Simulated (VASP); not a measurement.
# Tl4C in VASP: relaxation of the atoms with PBEsol

Aim: the relaxation of the atoms of Tl4C with PBEsol.

All numbers are computed with VASP 6.6.1; they aren't measurements. Logs are shortened: lines on timing, memory, paths and dates and some standing lists are left out, and cuts for length are marked.

## (1) The cell of the first run

The cell holds a slab with vacuum, 5 atoms: a = 3.502 Å, b = 3.502 Å, c = 27.091 Å, α = 90.00°, β = 90.00°, γ = 120.00°.

## (2) Relaxation of the atoms, PBEsol

INCAR

```
PREC = Accurate
ENCUT = 520
EDIFF = 1E-6
ISMEAR = 0
SIGMA = 0.1
LREAL = F
LASPH = T
NELM = 60
ALGO = Normal
ISIF = 2
LWAVE = F
LCHARG = F
LDIPOL = T
IDIPOL = 3
DIPOL = 0.5 0.5 0.507
GGA = PS
IBRION = 2
NSW = 45
EDIFFG = -0.02
```

KPOINTS

```
Automatic mesh
0
Gamma
  9 9 1
```

POSCAR

```
Tl4C
1.0
    3.5018736786      0.0000000000      0.0000000000
   -1.7509368393      3.0327115666      0.0000000000
    0.0000000000      0.0000000000     27.0910024653
Tl C
4 1
Selective dynamics
Direct
    0.6666666667      0.3333333333      0.3137573078  F F F
    0.3333333333      0.6666666667      0.4133106863  F F F
    0.6666666667      0.3333333333      0.5090112278  F F F
    0.3333333333      0.6666666667      0.6073192158  F F F
    0.3333333333      0.6666666667      0.6892652420  F F T
```

Potentials or basis: VASP PAW PBE potentials, release 64 (Tl_d, C).

Started as:

```bash
> cat potpaw_PBE.64/Tl_d/POTCAR potpaw_PBE.64/C/POTCAR > POTCAR
> mpirun -np 1 vasp_std > vasp.out
```

OUTCAR:

```text
PREC = Accurate
   ENCUT = 520
   EDIFF = 1E-6
   ISMEAR = 0
   LREAL = F
   LASPH = T
   NELM = 60
   ISIF = 2
   GGA = PS
   IBRION = 2
   NSW = 45
   EDIFFG = -0.02

 ion  position               nearest neighbor table
   1  0.667  0.333  0.314-   2 3.37   2 3.37   2 3.37
   2  0.333  0.667  0.413-   3 3.29   3 3.29   3 3.29   1 3.37   1 3.37   1 3.37
   3  0.667  0.333  0.509-   2 3.29   2 3.29   2 3.29   4 3.34   4 3.34   4 3.34
   4  0.333  0.667  0.607-   5 2.22   3 3.34   3 3.34   3 3.34
   5  0.333  0.667  0.689-   4 2.22

  LATTYP: Found a hexagonal cell.
 ALAT       =     3.5018736786
 C/A-ratio  =     7.7361449760

  Lattice vectors:

 A1 = (   3.5018736786,   0.0000000000,   0.0000000000)
 A2 = (  -1.7509368393,   3.0327115666,   0.0000000000)
 A3 = (   0.0000000000,   0.0000000000,  27.0910024653)

Analysis of symmetry for initial positions (statically):
=====================================================================
 Subroutine PRICEL returns:
 Original cell was already a primitive cell.

 Routine SETGRP: Setting up the symmetry group for a
 hexagonal supercell.

 Subroutine GETGRP returns: Found  6 space group operations
 (whereof  6 operations were pure point group operations)
 out of a pool of 24 trial point group operations.

The static configuration has the point symmetry C_3v.

Analysis of symmetry for dynamics (positions and initial velocities):
=====================================================================
 Subroutine PRICEL returns:
 Original cell was already a primitive cell.

 Routine SETGRP: Setting up the symmetry group for a
 hexagonal supercell.

 Subroutine GETGRP returns: Found  6 space group operations
 (whereof  6 operations were pure point group operations)
 out of a pool of 24 trial point group operations.

The dynamic configuration has the point symmetry C_3v.

Analysis of constrained symmetry for selective dynamics:
=====================================================================
 Subroutine PRICEL returns:
 Original cell was already a primitive cell.

 Routine SETGRP: Setting up the symmetry group for a
 hexagonal supercell.

 Subroutine GETGRP returns: Found  6 space group operations
 (whereof  6 operations were pure point group operations)
 out of a pool of 24 trial point group operations.

The constrained configuration has the point symmetry C_3v.

 Subroutine INISYM returns: Found  6 space group operations
 (whereof  6 operations are pure point group operations),
 and found     1 'primitive' translations

----------------------------------------------------------------------------------------

                                     Primitive cell

  volume of cell :     287.7111

  direct lattice vectors                    reciprocal lattice vectors
     3.501873679  0.000000000  0.000000000     0.285561414  0.164868959  0.000000000
    -1.750936839  3.032711567  0.000000000     0.000000000  0.329737919  0.000000000
     0.000000000  0.000000000 27.091002465     0.000000000  0.000000000  0.036912624

  length of vectors
     3.501873679  3.501873679 27.091002465     0.329737919  0.329737919  0.036912624

  position of ions in fractional coordinates (direct lattice)
     0.666666667  0.333333333  0.313757308
     0.333333333  0.666666667  0.413310686
     0.666666667  0.333333333  0.509011228
     0.333333333  0.666666667  0.607319216
     0.333333333  0.666666667  0.689265242

  ion indices of the primitive-cell ions
   primitive index   ion index
                 1           1
                 2           2
                 3           3
                 4           4
                 5           5

----------------------------------------------------------------------------------------

 KPOINTS: Automatic mesh

Automatic generation of k-mesh.
 Grid dimensions read from file:
 generate k-points for:    9    9    1

 Generating k-lattice:

  Cartesian coordinates                     Fractional coordinates (reciprocal lattice)
     0.031729046  0.018318773  0.000000000     0.111111111  0.000000000  0.000000000
     0.000000000  0.036637547  0.000000000     0.000000000  0.111111111  0.000000000
     0.000000000  0.000000000  0.036912624     0.000000000  0.000000000  1.000000000

  Length of vectors
     0.036637547  0.036637547  0.036912624

  Shift w.r.t. Gamma in fractional coordinates (k-lattice)
     0.000000000  0.000000000  0.000000000

 Subroutine IBZKPT returns following result:
 ===========================================

 Found     12 irreducible k-points:

 Following reciprocal coordinates:
            Coordinates               Weight
  0.000000  0.000000  0.000000      1.000000
  0.111111  0.000000  0.000000      6.000000
  0.222222  0.000000  0.000000      6.000000
  0.333333  0.000000  0.000000      6.000000
  0.444444  0.000000  0.000000      6.000000
  0.111111  0.111111  0.000000      6.000000
  0.222222  0.111111  0.000000     12.000000
  0.333333  0.111111  0.000000     12.000000
  0.444444  0.111111  0.000000      6.000000
  0.222222  0.222222  0.000000      6.000000
  0.333333  0.222222  0.000000     12.000000
  0.333333  0.333333  0.000000      2.000000
   k-points           NKPTS =     12   k-points in BZ     NKDIM =     12   number of bands    NBANDS=     33
   number of dos      NEDOS =    301   number of ions     NIONS =      5
   total plane-waves  NPLWV = 164640
   dimension x,y,z NGX =    28 NGY =   28 NGZ =  210
   dimension x,y,z NGXF=    56 NGYF=   56 NGZF=  420
   ions per type =               4   1
   NGX,Y,Z   is equivalent  to a cutoff of  13.29, 13.29, 12.89 a.u.
   NGXF,Y,Z  is equivalent  to a cutoff of  26.59, 26.59, 25.77 a.u.
 SYSTEM =  unknown system
   PREC   = accura    normal or accurate (medium, high low for compatibility)
   ISTART =      0    job   : 0-new  1-cont  2-samecut
   ICHARG =      2    charge: 1-file 2-atom 10-const
   ISPIN  =      1    spin polarized calculation?
   LNONCOLLINEAR =      F non collinear calculations
   LSORBIT =      F    spin-orbit coupling
   LASPH  =      T    aspherical Exc in radial PAW
   ENCUT  =  520.0 eV  38.22 Ry    6.18 a.u.   6.51  6.51 50.37*2*pi/ulx,y,z
   NELM   =     60;   NELMIN=  2; NELMDL= -5     # of ELM steps
   EDIFF  = 0.1E-05   stopping-criterion for ELM
   LREAL  =      F    real-space projection
   EDIFFG = -.2E-01   stopping-criterion for IOM
   NSW    =     45    number of steps for IOM
   IBRION =      2    ionic relax: 0-MD 1-quasi-New 2-CG
   NFREE  =      1    steps in history (QN), initial steepest desc. (CG)
   ISIF   =      2    stress and relaxation
   ISYM   =      2    0-nonsym 1-usesym 2-fastsym
   POTIM  = 0.5000    time-step for ionic-motion
   TEBEG  =    0.0;   TEEND  =   0.0 temperature during run
   PSTRESS=    0.0 pullay stress
   NELECT =      56.0000    total number of electrons
   NUPDOWN=      -1.0000    fix difference up-down
   EMIN   =  10.00;   EMAX   =-10.00  energy-range for DOS
   EFERMI =   0.00;   METHOD = LEGACY
   ISMEAR =     0;   SIGMA  =   0.10  broadening in eV -4-tet -1-fermi 0-gaus
   EFERMI_NEDOS =   21; number of points for ismear=-14 and -15
   IALGO  =     38    algorithm
   IMIX   =      4    mixing-type and parameters
     AMIX     =   0.40;   BMIX     =  1.00
     AMIX_MAG =   1.60;   BMIX_MAG =  1.00
  volume/ion in A,a.u.               =      57.54       388.31
  Fermi-wavevector in a.u.,A,eV,Ry     =   0.948750  1.792878 12.246975  0.900127
  Thomas-Fermi vector in A             =   2.076968
   LORBIT       =      0    0 simple, 1 ext, 2 COOP (PROOUT), +10 PAW based schemes
   GGA     = PS    functional components
   LHFCALC =     F    Hartree Fock is set to
   AEXX    =    0.0000 exact exchange contribution
   IVDW    =     0    specifies the selected vdW correction
   LEPSILON=     F    determine dielectric tensor
   LRPA    =     F    only Hartree local field effects (RPA)
 conjugate gradient relaxation of ions
 non-spin polarized calculation
 Gauss-broadening in eV      SIGMA  =   0.10
  energy-cutoff  :      520.00
  volume of cell :      287.71
 maximum number of plane-waves:      7817
 NGX is ok and might be reduce to    28
   NGX = 13   NGY = 13   NGZ =101

--------------------------------------- Ionic step        1  -------------------------------------------

 number of electron      55.9999994 magnetization

 Free energy of the ion-electron system (eV)
  ---------------------------------------------------
  ext. energy  EPLUGINS =         0.00000000
  ---------------------------------------------------
  free energy    TOTEN  =       -12.94938491 eV

  energy without entropy =      -12.92718386  energy(sigma->0) =      -12.93828438

------------------------ aborting loop because EDIFF is reached ----------------------------------------

  FORCE on cell =-STRESS in cart. coord.  units (eV):
  Direction    XX          YY          ZZ          XY          YZ          ZX
  --------------------------------------------------------------------------------------
  -------------------------------------------------------------------------------------
  Total       -2.0674398     -2.0674398     -0.3292996      0.0000000      0.0000000     -0.0000000
  in kB      -11.5129549    -11.5129549     -1.8337712      0.0000000      0.0000000     -0.0000000
  external PRESSURE =      -8.2865604 kB  Pullay stress =       0.0000000 kB
[... 63 lines left out ...]
  energy  without entropy=      -12.9328050058  energy(sigma->0) =      -12.94346837

--------------------------------------- Ionic step        3  -------------------------------------------

 number of electron      55.9999994 magnetization

 dipolmoment           0.000000      0.000000      0.171428 electrons x Angstroem

 Free energy of the ion-electron system (eV)
  ---------------------------------------------------
  ext. energy  EPLUGINS =         0.00000000
  ---------------------------------------------------
  free energy    TOTEN  =       -12.95807717 eV

  energy without entropy =      -12.93869240  energy(sigma->0) =      -12.94838478

 E-fermi :  -0.2101     XC(G=0):  -5.1300

 val. band max:       -0.2267119693   @ k =   0.1111   0.0000   0.0000
 cond. band min:      -0.1605085704   @ k =   0.3333   0.3333   0.0000
 fundamental gap:      0.0662033989
 Fermi energy:        -0.2100801841

 k-point     1 :       0.0000    0.0000    0.0000
  band No.  band energies     occupation
      1     -12.5833      2.00000
      2     -12.0511      2.00000
      3     -11.9312      2.00000
      4     -11.8742      2.00000
      5     -11.8742      2.00000
      6     -11.8526      2.00000
[... 421 lines left out ...]
     32      -0.0287      0.01030
     33       1.0980      0.00000

------------------------ aborting loop because EDIFF is reached ----------------------------------------

 vacuum level on the upper side and lower side of the slab       (xc-potential included)         1.425        -1.440

  FORCE on cell =-STRESS in cart. coord.  units (eV):
  Direction    XX          YY          ZZ          XY          YZ          ZX
  --------------------------------------------------------------------------------------
  -------------------------------------------------------------------------------------
  Total       -1.9749261     -1.9749261      0.3308150      0.0000000      0.0000000     -0.0000000
  in kB      -10.9977734    -10.9977734      1.8422099      0.0000000      0.0000000     -0.0000000
  external PRESSURE =      -6.7177789 kB  Pullay stress =       0.0000000 kB

 VOLUME and BASIS-vectors are now :
 -----------------------------------------------------------------------------
  energy-cutoff  :      520.00
  volume of cell :      287.71
      direct lattice vectors                 reciprocal lattice vectors
     3.501873679  0.000000000  0.000000000     0.285561414  0.164868959  0.000000000
    -1.750936839  3.032711567  0.000000000     0.000000000  0.329737919  0.000000000
     0.000000000  0.000000000 27.091002465     0.000000000  0.000000000  0.036912624
[... 11 lines left out ...]
  FREE ENERGIE OF THE ION-ELECTRON SYSTEM (eV)
  ---------------------------------------------------
  free  energy   TOTEN  =       -12.9580771654 eV

  energy  without entropy=      -12.9386924012  energy(sigma->0) =      -12.94838478

 reached required accuracy - stopping structural energy minimisation

 vacuum level on the upper side and lower side of the slab         6.251         3.330
```

Run time: 9.6 min. Hardware: 1 thread of Intel Xeon 8481C, shared host; peak memory 0.49 GiB.

What came out:

```yaml
Free_energy: -12.9581 eV
Energy_gained_by_relaxing: 1.7 meV/atom
Ionic_steps: 3
Band_gap_on_the_k_mesh: zero (bands 28 and 29 overlap by 2.08 eV)
```

Step by step:
```
step  energy change (eV)  largest force on free atoms (eV/Å)  pressure (GPa)
   1              0.0000                              0.3403           -0.83
   2             -0.0047                              0.2353           -0.78
   3             -0.0087                              0.0176           -0.67
```

Final structure:
```yaml
crystal:
  lattice:
    - [3.50187, 0.00000, 0.00000]
    - [-1.75094, 3.03271, 0.00000]
    - [0.00000, 0.00000, 27.09100]
  atoms:
    - { symbol: Tl, position: [0.66667, 0.33333, 0.31376] }
    - { symbol: Tl, position: [0.33333, 0.66667, 0.41331] }
    - { symbol: Tl, position: [0.66667, 0.33333, 0.50901] }
    - { symbol: Tl, position: [0.33333, 0.66667, 0.60732] }
    - { symbol: C, position: [0.33333, 0.66667, 0.68754] }
```

Caveat: the PAW data sets were made with another functional, which shifts forces and pressure a little; spin-orbit coupling is left out, which moves the levels of the heavy elements.

The gap in the log of VASP goes by the Fermi energy; the results here count the filled bands.